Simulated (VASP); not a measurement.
**CaF2 (Fluorite): zone-centre modes, functional by functional**

How much do the zone-centre frequencies of CaF2 (Fluorite) depend on the functional? The starting structure is a measured crystal structure from the Crystallography Open Database.

Main program and level: VASP 6.6.1; Kohn-Sham DFT with plane waves and PAW; LDA, PBEsol, PBE, PBEsol + D3(BJ), r2SCAN, r2SCAN + rVV10 and AM05.

### 1. The structure

It takes space group Fm-3m (No. 225, cubic). Conventional cell: a = 5.462 Å, b = 5.462 Å, c = 5.462 Å, α = 90.00°, β = 90.00°, γ = 90.00°. Ca has 8 F at 2.37 Å nearest. Nearest to F lie 4 Ca at 2.37 Å. Farther neighbours and most contacts between anions are not listed.

Structure file:

```cif
data_structure
_symmetry_space_group_name_H-M 'Fm-3m'
_symmetry_Int_Tables_number 225
_cell_length_a 5.4620
_cell_length_b 5.4620
_cell_length_c 5.4620
_cell_angle_alpha 90.000
_cell_angle_beta 90.000
_cell_angle_gamma 90.000
_cell_volume 162.95
loop_
_atom_site_label
_atom_site_type_symbol
_atom_site_symmetry_multiplicity
_atom_site_Wyckoff_symbol
_atom_site_fract_x
_atom_site_fract_y
_atom_site_fract_z
_atom_site_occupancy
Ca1 Ca 4 a 0.00000 0.00000 0.00000 1
F1 F 8 c 0.25000 0.25000 0.75000 1
```

### 2. Modes with LDA

LDA, the lowest rung, knows the local density alone. The cell comes from a relaxation at this level, not shown (37.99 Å³).

File INCAR:

```
SYSTEM = CaF2
PREC = Accurate
ENCUT = 520
EDIFF = 1E-08
NELM = 100
ISMEAR = 0
SIGMA = 0.03
LREAL = .FALSE.
ALGO = Normal
GGA = CA
NBANDS = 18
LORBIT = 11
LWAVE = .FALSE.
LCHARG = .FALSE.
KPAR = 8
IBRION = 8
LEPSILON = .TRUE.
LPEAD = .TRUE.
ISIF = 2
```

File POSCAR:

```
CaF2
1.0
    0.0000000000      2.6682843243      2.6682843243
    2.6682843243      0.0000000000      2.6682843243
    2.6682843243      2.6682843243      0.0000000000
Ca F
1 2
Direct
    0.0000000000      0.0000000000      0.0000000000
    0.7500000000      0.7500000000      0.7500000000
    0.2500000000      0.2500000000      0.2500000000
```

File KPOINTS:

```
Automatic mesh
0
Gamma
10 10 10
0 0 0
```

PAW data sets: Ca_sv and F (LDA family, release 64).

Run with:

```console
$ mpirun -np 8 vasp_std
```

What it wrote:

```text
[banner, memory and clock lines left out]
running    8 mpi-ranks, on    1 nodes
 distrk:  each k-point on    1 cores,    8 groups
 distr:  one band on    1 cores,    1 groups

 POSCAR found type information on POSCAR CaF
 POSCAR found :  2 types and       3 ions
|                                                                             |
|           W    W    AA    RRRRR   N    N  II  N    N   GGGG   !!!           |
|           W    W   A  A   R    R  NN   N  II  NN   N  G    G  !!!           |
|           W    W  A    A  R    R  N N  N  II  N N  N  G       !!!           |
|           W WW W  AAAAAA  RRRRR   N  N N  II  N  N N  G  GGG   !            |
|           WW  WW  A    A  R   R   N   NN  II  N   NN  G    G                |
|           W    W  A    A  R    R  N    N  II  N    N   GGGG   !!!           |
|                                                                             |
|     For optimal performance we recommend to set                             |
|       NCORE = 2 up to number-of-cores-per-socket                            |
|     NCORE specifies how many cores store one orbital (NPAR=cpu/NCORE).      |
|     This setting can greatly improve the performance of VASP for DFT.       |
|     The default, NCORE=1 might be grossly inefficient on modern             |
|     multi-core architectures or massively parallel machines. Do your        |
|     Unfortunately you need to use the default for GW and RPA                |
|     calculations (for HF NCORE is supported but not extensively tested      |
|     yet).                                                                   |
|                                                                             |

 LDA part: xc-table for (Slater(with rela. corr.)+CA(PZ))
 , standard interpolation
 POSCAR, INCAR and KPOINTS ok, starting setup
 FFT: planning ... GRIDC
 FFT: planning ... GRID_SOFT
 FFT: planning ... GRID
 WAVECAR not read
 entering main loop
       N       E                     dE             d eps       ncg     rms          rms(c)
DAV:   1     0.212613067422E+03    0.21261E+03   -0.13759E+04  1692   0.137E+03
DAV:   2    -0.960101972946E+01   -0.22221E+03   -0.21618E+03  2084   0.361E+02
DAV:   3    -0.199263979434E+02   -0.10325E+02   -0.10298E+02  1794   0.838E+01
DAV:   4    -0.202845558297E+02   -0.35816E+00   -0.35776E+00  2862   0.127E+01
DAV:   5    -0.202874502457E+02   -0.28944E-02   -0.28943E-02  1862   0.115E+00    0.770E+00
DAV:   6    -0.190688414891E+02    0.12186E+01   -0.53098E+00  1730   0.164E+01    0.303E+00
DAV:   7    -0.190268556916E+02    0.41986E-01   -0.15552E-01  1976   0.373E+00    0.165E+00
DAV:   8    -0.190066369483E+02    0.20219E-01   -0.31033E-02  2098   0.195E+00    0.168E-01
DAV:   9    -0.190070629573E+02   -0.42601E-03   -0.42871E-03  2360   0.506E-01    0.112E-01
DAV:  10    -0.190072014825E+02   -0.13853E-03   -0.37289E-04  1910   0.167E-01    0.218E-02
DAV:  11    -0.190072073912E+02   -0.59087E-05   -0.23181E-05  1978   0.524E-02    0.943E-03
DAV:  12    -0.190072067004E+02    0.69075E-06   -0.78638E-06  2678   0.265E-02    0.323E-03
DAV:  13    -0.190072068164E+02   -0.11595E-06   -0.12731E-06  1886   0.110E-02    0.228E-03
DAV:  14    -0.190072067329E+02    0.83434E-07   -0.44415E-07  1882   0.486E-03    0.271E-04
DAV:  15    -0.190072067332E+02   -0.29195E-09   -0.47250E-09  1148   0.779E-04
   1 F= -.19007207E+02 E0= -.19007207E+02  d E =-.240562E-39
 Linear response reoptimize wavefunctions to high precision
DAV:   1    -0.190072067332E+02    0.20918E-10   -0.13746E-09  1386   0.373E-04
DAV:   2    -0.190072067332E+02   -0.10914E-10   -0.40084E-10   886   0.141E-04
 Linear response to external field (no local field effect), progress :
  Direction:   1
       N       E                     dE             d eps       ncg     rms          rms(c)
RMM:   1    -0.152255942485E+00   -0.15226E+00   -0.20638E-01  2112   0.363E+00
RMM:   2    -0.155176563996E+00   -0.29206E-02   -0.25473E-02  2179   0.816E-01
RMM:   3    -0.156901778093E+00   -0.17252E-02   -0.65522E-03  2295   0.300E-01
RMM:   4    -0.157273587194E+00   -0.37181E-03   -0.97964E-04  2469   0.118E-01
RMM:   5    -0.157330241645E+00   -0.56654E-04   -0.22175E-04  2507   0.511E-02
RMM:   6    -0.157341642663E+00   -0.11401E-04   -0.34748E-05  2363   0.216E-02
RMM:   7    -0.157343731887E+00   -0.20892E-05   -0.12815E-05  2281   0.991E-03
RMM:   8    -0.157344194414E+00   -0.46253E-06   -0.77209E-06  2174   0.450E-03
RMM:   9    -0.157344285555E+00   -0.91141E-07   -0.48772E-06  1997   0.221E-03
RMM:  10    -0.157344307010E+00   -0.21455E-07   -0.23466E-06  1857   0.976E-04
RMM:  11    -0.157344311499E+00   -0.44891E-08   -0.12699E-06  1816   0.484E-04
RMM:  12    -0.157344312542E+00   -0.10425E-08   -0.57885E-07  1695   0.226E-04
RMM:  13    -0.157344312786E+00   -0.24362E-09   -0.32446E-07  1420   0.113E-04
RMM:  14    -0.157344312671E+00    0.11470E-09   -0.12682E-07  1030   0.671E-05
RMM:  15    -0.157344312742E+00   -0.71263E-10   -0.70283E-08   592   0.504E-05
 change of polarisation eV/A/(eV/A) component  1 :     0.315    -0.001     0.001
 dielectric tensor                  component  1 :     2.499    -0.004     0.005
 Linear response to external field (no local field effect), progress :
  Direction:   2
       N       E                     dE             d eps       ncg     rms          rms(c)
[...]
RMM:  10    -0.151311470568E+00   -0.22352E-05   -0.64874E-06  8633   0.287E-03    0.245E-04
RMM:  11    -0.151312915727E+00   -0.14452E-05   -0.34788E-06  8522   0.132E-03    0.133E-04
RMM:  12    -0.151313097341E+00   -0.18161E-06   -0.16573E-06  8450   0.651E-04    0.286E-05
RMM:  13    -0.151313196546E+00   -0.99205E-07   -0.95786E-07  7484   0.289E-04    0.229E-05
RMM:  14    -0.151313225684E+00   -0.29139E-07   -0.39230E-07  6634   0.139E-04    0.428E-06
 change of polarisation eV/A/(eV/A) component  2 :    -0.000     0.285    -0.002
 dielectric tensor                  component  2 :    -0.000     2.359    -0.009
 Linear response to external field, progress :
  Direction:   3
       N       E                     dE             d eps       ncg     rms          rms(c)
RMM:   1    -0.150729168583E+00   -0.15073E+00   -0.20565E-01  4468   0.361E+00
RMM:   2    -0.153245151458E+00   -0.25160E-02   -0.23088E-02  4546   0.787E-01    0.683E-01
RMM:   3    -0.146051767366E+00    0.71934E-02   -0.10580E-02  5888   0.706E-01    0.335E-01
RMM:   4    -0.148291630974E+00   -0.22399E-02   -0.41142E-03  6291   0.511E-01    0.101E-01
RMM:   5    -0.150888060925E+00   -0.25964E-02   -0.14880E-03  7134   0.221E-01    0.192E-02
RMM:   6    -0.151142209543E+00   -0.25415E-03   -0.33218E-04  8179   0.806E-02    0.144E-02
RMM:   7    -0.151322008361E+00   -0.17980E-03   -0.51760E-05  7914   0.346E-02    0.275E-03
RMM:   8    -0.151305308066E+00    0.16700E-04   -0.22852E-05  8295   0.153E-02    0.128E-03
RMM:   9    -0.151309218453E+00   -0.39104E-05   -0.11786E-05  8683   0.644E-03    0.643E-04
RMM:  10    -0.151311181011E+00   -0.19626E-05   -0.58985E-06  8632   0.286E-03    0.247E-04
RMM:  11    -0.151312731209E+00   -0.15502E-05   -0.34913E-06  8526   0.132E-03    0.133E-04
RMM:  12    -0.151312825495E+00   -0.94286E-07   -0.13574E-06  8419   0.650E-04    0.319E-05
RMM:  13    -0.151312960374E+00   -0.13488E-06   -0.88690E-07  7541   0.291E-04    0.186E-05
RMM:  14    -0.151313038793E+00   -0.78419E-07   -0.33494E-07  6534   0.139E-04    0.551E-06
 change of polarisation eV/A/(eV/A) component  3 :    -0.001    -0.001     0.285
 dielectric tensor                  component  3 :    -0.003    -0.003     2.359
 Linear response DOF=           2
 Linear response progress:
  Degree of freedom:   1/  2
       N       E                     dE             d eps       ncg     rms          rms(c)
RMM:   1    -0.440759371006E+00   -0.44076E+00    0.23070E-01  4349   0.945E+00
RMM:   2    -0.403461677780E+00    0.37298E-01   -0.48171E-02  5725   0.197E+00    0.215E-01
RMM:   3    -0.404286951116E+00   -0.82527E-03   -0.19996E-02  7476   0.585E-01    0.156E-01
RMM:   4    -0.404608741767E+00   -0.32179E-03   -0.33479E-03  8124   0.246E-01    0.808E-02
RMM:   5    -0.404379303668E+00    0.22944E-03   -0.37460E-04  7707   0.112E-01    0.847E-03
RMM:   6    -0.404455231513E+00   -0.75928E-04   -0.17159E-04  8545   0.526E-02    0.108E-02
RMM:   7    -0.404445379123E+00    0.98524E-05   -0.31240E-05  8588   0.224E-02    0.764E-03
RMM:   8    -0.404416247368E+00    0.29132E-04   -0.11848E-05  8341   0.123E-02    0.284E-03
RMM:   9    -0.404404684686E+00    0.11563E-04   -0.71711E-06  8512   0.688E-03    0.906E-04
RMM:  10    -0.404403886118E+00    0.79857E-06   -0.59232E-06  8930   0.403E-03    0.915E-04
RMM:  11    -0.404399861323E+00    0.40248E-05   -0.50649E-06  8046   0.279E-03    0.174E-04
RMM:  12    -0.404399344611E+00    0.51671E-06   -0.46594E-06  8746   0.183E-03    0.583E-05
RMM:  13    -0.404399530359E+00   -0.18575E-06   -0.30649E-06  9219   0.123E-03    0.574E-05
RMM:  14    -0.404399469789E+00    0.60570E-07   -0.22020E-06  8872   0.905E-04    0.945E-05
[...]
RMM:  20    -0.404400703220E+00    0.50490E-07   -0.37488E-07  7835   0.222E-04    0.558E-06
RMM:  21    -0.404400705864E+00   -0.26446E-08   -0.32290E-07  8413   0.176E-04    0.651E-06
RMM:  22    -0.404400735875E+00   -0.30010E-07   -0.25994E-07  7877   0.143E-04    0.642E-06
RMM:  23    -0.404400743989E+00   -0.81144E-08   -0.19941E-07  7626   0.116E-04    0.820E-06
RMM:  24    -0.404400733791E+00    0.10199E-07   -0.16820E-07  6885   0.957E-05    0.121E-05
RMM:  25    -0.404400739519E+00   -0.57285E-08   -0.13118E-07  5827   0.789E-05    0.133E-05
RMM:  26    -0.404400738681E+00    0.83773E-09   -0.11124E-07  5383   0.655E-05    0.151E-05
RMM:  27    -0.404400745495E+00   -0.68139E-08   -0.87825E-08  6421   0.551E-05    0.153E-05
 first order change of Fermi-energy  -0.48388E-06
 force on displaced ion       1 direction 1 :  -5.720   0.000   0.000
 Born effective charge ion    1 direction 1 :   2.376   0.000   0.000
 Linear response progress:
  Degree of freedom:   2/  2
       N       E                     dE             d eps       ncg     rms          rms(c)
RMM:   1    -0.535366970027E+00   -0.53537E+00    0.48877E-01 12277   0.449E+00
RMM:   2    -0.522232482426E+00    0.13134E-01   -0.14499E-02 10286   0.921E-01    0.891E-02
RMM:   3    -0.523526934336E+00   -0.12945E-02   -0.14199E-03 12534   0.206E-01    0.459E-02
RMM:   4    -0.525170741453E+00   -0.16438E-02   -0.61422E-04 12285   0.131E-01    0.993E-03
RMM:   5    -0.525314509046E+00   -0.14377E-03   -0.19212E-04 14679   0.498E-02    0.380E-03
RMM:   6    -0.525291394206E+00    0.23115E-04   -0.27486E-05 15102   0.192E-02    0.150E-03
RMM:   7    -0.525279958338E+00    0.11436E-04   -0.48767E-06 15084   0.782E-03    0.477E-04
RMM:   8    -0.525281154023E+00   -0.11957E-05   -0.89338E-07 15360   0.338E-03    0.120E-04
RMM:   9    -0.525281782995E+00   -0.62897E-06   -0.38271E-07 15724   0.148E-03    0.579E-05
RMM:  10    -0.525281610590E+00    0.17240E-06    0.38683E-07 15727   0.693E-04    0.508E-05
RMM:  11    -0.525281675436E+00   -0.64846E-07    0.94452E-08 15692   0.334E-04    0.161E-05
RMM:  12    -0.525281555666E+00    0.11977E-06   -0.80965E-08 16014   0.163E-04    0.621E-06
RMM:  13    -0.525281545360E+00    0.10306E-07    0.42701E-09 16152   0.784E-05    0.682E-06
RMM:  14    -0.525281590560E+00   -0.45200E-07    0.17356E-08 15982   0.377E-05    0.363E-06
RMM:  15    -0.525281603938E+00   -0.13378E-07    0.24172E-08 16039   0.193E-05    0.112E-06
RMM:  16    -0.525281598419E+00    0.55181E-08    0.16379E-08 15375   0.983E-06    0.180E-06
 first order change of Fermi-energy   0.56771E-04
 force on displaced ion       2 direction 1 :  -5.460  -0.000  -0.000
 Born effective charge ion    2 direction 1 :  -1.188   0.000   0.000
 Born effective charges drift removed
 Linear response finished
```

Elapsed: 2.1 min, on 8 MPI ranks of AMD EPYC 7R43, shared host; peak memory 4.4 GiB.

Lines that name or quote the potential files are left out of all logs, and their timing lines are given in words.

(Part 1 of 4 ends here.)

[Lines on the potential files, build, host, timing and source positions are cut from VASP's logs without a mark.]

[Logs are printed without paths, hosts, clocks, repeated set-up lines and the standing remarks that a program may print on its own settings, such as how far it seeks lower states.]

[Hosts, paths, dates, database ids (printed as entryN), source tags and the programs' standing remarks are cut or masked in the printed files.]
